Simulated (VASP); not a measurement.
# MnPbO3 (Pm-3m) in VASP: single point with PBEsol+U

Aim: the single point of MnPbO3 with PBEsol+U.

All numbers are computed with VASP 6.6.1; they aren't measurements. Logs are shortened: lines on timing, memory, paths and dates and some standing lists are left out, and cuts for length are marked.

## 1. The cell of the first run

It takes space group Pm-3m (No. 221, cubic). Conventional cell: a = 3.915 Å, b = 3.915 Å, c = 3.915 Å, α = 90.00°, β = 90.00°, γ = 90.00°. Mn (site symmetry m-3m) has 6 O at 1.96 Å within 2.6 Å. Within 3.6 Å of Pb (site symmetry m-3m) lie 12 O at 2.77 Å and 8 Mn at 3.39 Å. Within 2.6 Å of O (site symmetry 4/mmm) lie 2 Mn at 1.96 Å.

## 2. Single point, PBEsol+U, collinear spin, ferromagnetic start

Input file INCAR:

```
PREC = Accurate ; ENCUT = 520
EDIFF = 1E-7 ; ISMEAR = 1
SIGMA = 0.1 ; LREAL = F
LASPH = T ; NELM = 150
ALGO = Normal ; ISIF = 2
LWAVE = F ; LCHARG = F
ISPIN = 2 ; MAGMOM = 5.2 0 0 0 0
LORBIT = 11 ; LMAXMIX = 4
LDAU = T ; LDAUTYPE = 2
LDAUL = 2 -1 -1 ; LDAUU = 4.5 0 0
LDAUJ = 0 0 0 ; LDAUPRINT = 1
GGA = PS ; NBANDS = 34
```

Input file KPOINTS:

```
regular mesh
0
Gamma
  6 6 6
```

Input file POSCAR:

```
MnPbO3
1.0
    3.9146330000      0.0000000000      0.0000000000
    0.0000000000      3.9146330000      0.0000000000
    0.0000000000      0.0000000000      3.9146330000
Mn Pb O
1 1 3
Direct
    0.5000000000      0.5000000000      0.5000000000
    0.0000000000      0.0000000000      0.0000000000
    0.0000000000      0.5000000000      0.5000000000
    0.5000000000      0.0000000000      0.5000000000
    0.5000000000      0.5000000000      0.0000000000
```

Potentials or basis: VASP PAW PBE potentials, release 64 (Mn_pv, Pb_d, O).

On the command line:

```bash
cat potpaw_PBE.64/Mn_pv/POTCAR potpaw_PBE.64/Pb_d/POTCAR potpaw_PBE.64/O/POTCAR > POTCAR
mpirun -np 1 vasp_std > vasp.out
```

OUTCAR:

```text
PREC = Accurate
   ENCUT = 520
   EDIFF = 1E-7
   ISMEAR = 1
   LREAL = F
   LASPH = T
   NELM = 150
   ISIF = 2
   ISPIN = 2
   LORBIT = 11
   GGA = PS

 ion  position               nearest neighbor table
   1  0.500  0.500  0.500-   3 1.96   4 1.96   5 1.96   5 1.96   4 1.96   3 1.96   2 3.39   2 3.39
                             2 3.39   2 3.39   2 3.39   2 3.39   2 3.39   2 3.39
   2  0.000  0.000  0.000-   3 2.77   4 2.77   5 2.77   3 2.77   4 2.77   3 2.77   5 2.77   3 2.77
                             4 2.77   5 2.77   4 2.77   5 2.77   1 3.39   1 3.39   1 3.39   1 3.39
   3  0.000  0.500  0.500-   1 1.96   1 1.96   2 2.77   2 2.77   2 2.77   2 2.77
   4  0.500  0.000  0.500-   1 1.96   1 1.96   2 2.77   2 2.77   2 2.77   2 2.77
   5  0.500  0.500  0.000-   1 1.96   1 1.96   2 2.77   2 2.77   2 2.77   2 2.77

  LATTYP: Found a simple cubic cell.
 ALAT       =     3.9146330000

  Lattice vectors:

 A1 = (   3.9146330000,   0.0000000000,   0.0000000000)
 A2 = (   0.0000000000,   3.9146330000,   0.0000000000)
 A3 = (   0.0000000000,   0.0000000000,   3.9146330000)

Analysis of symmetry for initial positions (statically):
=====================================================================
 Subroutine PRICEL returns:
 Original cell was already a primitive cell.

 Routine SETGRP: Setting up the symmetry group for a
 simple cubic supercell.

 Subroutine GETGRP returns: Found 48 space group operations
 (whereof 48 operations were pure point group operations)
 out of a pool of 48 trial point group operations.

The static configuration has the point symmetry O_h .

Analysis of symmetry for dynamics (positions and initial velocities):
=====================================================================
 Subroutine PRICEL returns:
 Original cell was already a primitive cell.

 Routine SETGRP: Setting up the symmetry group for a
 simple cubic supercell.

 Subroutine GETGRP returns: Found 48 space group operations
 (whereof 48 operations were pure point group operations)
 out of a pool of 48 trial point group operations.

The dynamic configuration has the point symmetry O_h .

Analysis of structural, dynamic, and magnetic symmetry:
=====================================================================
 Subroutine PRICEL returns:
 Original cell was already a primitive cell.

 Routine SETGRP: Setting up the symmetry group for a
 simple cubic supercell.

 Subroutine GETGRP returns: Found 48 space group operations
 (whereof 48 operations were pure point group operations)
 out of a pool of 48 trial point group operations.
[... 176 lines left out ...]
  o =  0.9552  v =  0.0000  0.1446  0.0000 -0.9895  0.0000  0.0000  0.0000  0.0000  0.0000  0.0000      0.0000  0.0000  0.0000  0.0000  0.0000  0.0000  0.0000  0.0000  0.0000  0.0000

 number of electron      44.9999969 magnetization       3.0254397

 Free energy of the ion-electron system (eV)
  ---------------------------------------------------
  ext. energy  EPLUGINS =         0.00000000
  ---------------------------------------------------
  free energy    TOTEN  =       -33.36317818 eV

  energy without entropy =      -33.36296382  energy(sigma->0) =      -33.36310672

 E-fermi :   5.7372     XC(G=0): -11.9386

 val. band max:        5.6648108340   @ k =   0.5000   0.5000   0.0000
 cond. band min:       5.7677629210   @ k =   0.3333   0.1667   0.1667
 fundamental gap:      0.1029520869
 Fermi energy:         5.7371866002

 spin component 1

 k-point     1 :       0.0000    0.0000    0.0000
  band No.  band energies     occupation
      1     -44.4195      1.00000
      2     -44.4195      1.00000
      3     -44.4194      1.00000
      4     -12.3534      1.00000
      5     -10.8999      1.00000
      6     -10.8999      1.00000
[... 729 lines left out ...]
     33      20.5884      0.00000
     34      24.7784      0.00000
 Fermi energy:         5.7371866002

 spin component 2

 k-point     1 :       0.0000    0.0000    0.0000
  band No.  band energies     occupation
      1     -40.5397      1.00000
      2     -40.5397      1.00000
      3     -40.5397      1.00000
      4     -12.5361      1.00000
      5     -10.9994      1.00000
      6     -10.9994      1.00000
[... 729 lines left out ...]
     33      20.8141      0.00000
     34      24.8933      0.00000

------------------------ aborting loop because EDIFF is reached ----------------------------------------

  FORCE on cell =-STRESS in cart. coord.  units (eV):
  Direction    XX          YY          ZZ          XY          YZ          ZX
  --------------------------------------------------------------------------------------
  -------------------------------------------------------------------------------------
  Total       -2.3293563     -2.3293563     -2.3293563      0.0000000      0.0000000     -0.0000000
  in kB      -62.2118828    -62.2118828    -62.2118828      0.0000000      0.0000000     -0.0000000
  external PRESSURE =     -62.2118828 kB  Pullay stress =       0.0000000 kB

 VOLUME and BASIS-vectors are now :
 -----------------------------------------------------------------------------
  energy-cutoff  :      520.00
  volume of cell :       59.99
      direct lattice vectors                 reciprocal lattice vectors
     3.914633000  0.000000000  0.000000000     0.255451788  0.000000000  0.000000000
     0.000000000  3.914633000  0.000000000     0.000000000  0.255451788  0.000000000
     0.000000000  0.000000000  3.914633000     0.000000000  0.000000000  0.255451788

 POSITION                                       TOTAL-FORCE (eV/Angst)
 -----------------------------------------------------------------------------------
      1.95732      1.95732      1.95732         0.000000      0.000000      0.000000
      0.00000      0.00000      0.00000         0.000000      0.000000      0.000000
      0.00000      1.95732      1.95732         0.000000      0.000000      0.000000
      1.95732      0.00000      1.95732         0.000000      0.000000      0.000000
      1.95732      1.95732      0.00000         0.000000      0.000000      0.000000
 -----------------------------------------------------------------------------------
    total drift:                                0.000000      0.000000     -0.000000

  FREE ENERGIE OF THE ION-ELECTRON SYSTEM (eV)
  ---------------------------------------------------
  free  energy   TOTEN  =       -33.3631781776 eV

  energy  without entropy=      -33.3629638155  energy(sigma->0) =      -33.36310672

 total charge

# of ion       s       p       d       tot
------------------------------------------
    1        0.311   6.371   4.824  11.507
    2        1.461   0.374   9.865  11.699
    3        1.571   3.375   0.000   4.945
    4        1.571   3.375   0.000   4.945
    5        1.571   3.375   0.000   4.945
--------------------------------------------------
tot          6.484  16.869  14.688  38.041

 magnetization (x)

# of ion       s       p       d       tot
------------------------------------------
    1        0.017   0.014   3.515   3.546
    2       -0.071   0.019  -0.000  -0.052
    3        0.002  -0.173   0.000  -0.171
    4        0.002  -0.173   0.000  -0.171
    5        0.002  -0.173   0.000  -0.171
--------------------------------------------------
tot         -0.048  -0.486   3.515   2.981
```

stdout:

```text
POSCAR found type information on POSCAR MnPbO
 POSCAR found :  3 types and       5 ions
 scaLAPACK will be used
 -----------------------------------------------------------------------------
|                                                                             |
|                                                                             |
|     You enforced a specific xc type in the INCAR file but a different       |
|     I HOPE YOU KNOW WHAT YOU ARE DOING!                                     |
|                                                                             |
 -----------------------------------------------------------------------------

 LDA part: xc-table for (Slater+PW92), standard interpolation
 POSCAR, INCAR and KPOINTS ok, starting setup
 FFT: planning ... GRIDC
 FFT: planning ... GRID_SOFT
 FFT: planning ... GRID
 WAVECAR not read
 entering main loop
```

Wall time 2.9 min (1 thread of Oxide Virtual Turin-like, shared host); peak memory 0.19 GiB.

Results:

```
Free energy                                           : -33.3632 eV
Pressure                                              : -6.2 GPa
Band gap on the k mesh                                : zero (filled and empty bands overlap)
Net moment                                            : 3.03 μB per cell
Site moments                                          : Mn +3.55; Pb -0.05; O -0.17 μB
Valence electrons inside the program's atomic spheres : Mn 11.51; Pb 11.70; O 4.95
```

Levels at points of the mesh, in eV from the Fermi level:
Spin up:
```
           k point  band 21  band 22  band 23  band 24  band 25  band 26  band 27  band 28
(0.00, 0.00, 0.00)    -1.27    -1.27    -1.27    -0.95    -0.95    -0.95     7.89     7.89
(0.50, 0.00, 0.00)    -1.02    -1.02    -0.83    -0.83     0.25     1.15     3.15     6.62
(0.50, 0.50, 0.00)    -0.62    -0.62    -0.29    -0.07     0.25     3.41     5.24     5.38
(0.50, 0.50, 0.50)    -2.05    -0.12    -0.12    -0.12     3.42     3.42     7.01     7.01
```
Spin down:
```csv
k point,band 19,band 20,band 21,band 22,band 23,band 24
"(0.00, 0.00, 0.00)",-1.29,-1.29,-1.29,2.87,2.87,2.87
"(0.50, 0.00, 0.00)",-1.09,-1.09,0.11,2.88,2.98,3.32
"(0.50, 0.50, 0.00)",-2.28,-1.07,-0.27,3.93,4.07,4.07
"(0.50, 0.50, 0.50)",-0.32,-0.32,-0.32,4.35,4.35,4.35
```

Eigenvalues of the final occupation matrices:
| site | spin | trace | eigenvalues |
| --- | --- | --- | --- |
| site 1 d | 1 | 4.19 | 0.66 0.66 0.96 0.96 0.96 |
| site 1 d | 2 | 0.67 | 0.07 0.07 0.07 0.22 0.22 |

Caveat: the cell stands under tension; the PAW data sets were made with another functional, which shifts forces and pressure a little; spin-orbit coupling is left out, which moves the levels of the heavy elements; a cell with one magnetic atom can't hold antiferromagnetic order, which such compounds often take.

The gap in the log of VASP goes by the Fermi energy; the results here count the filled bands.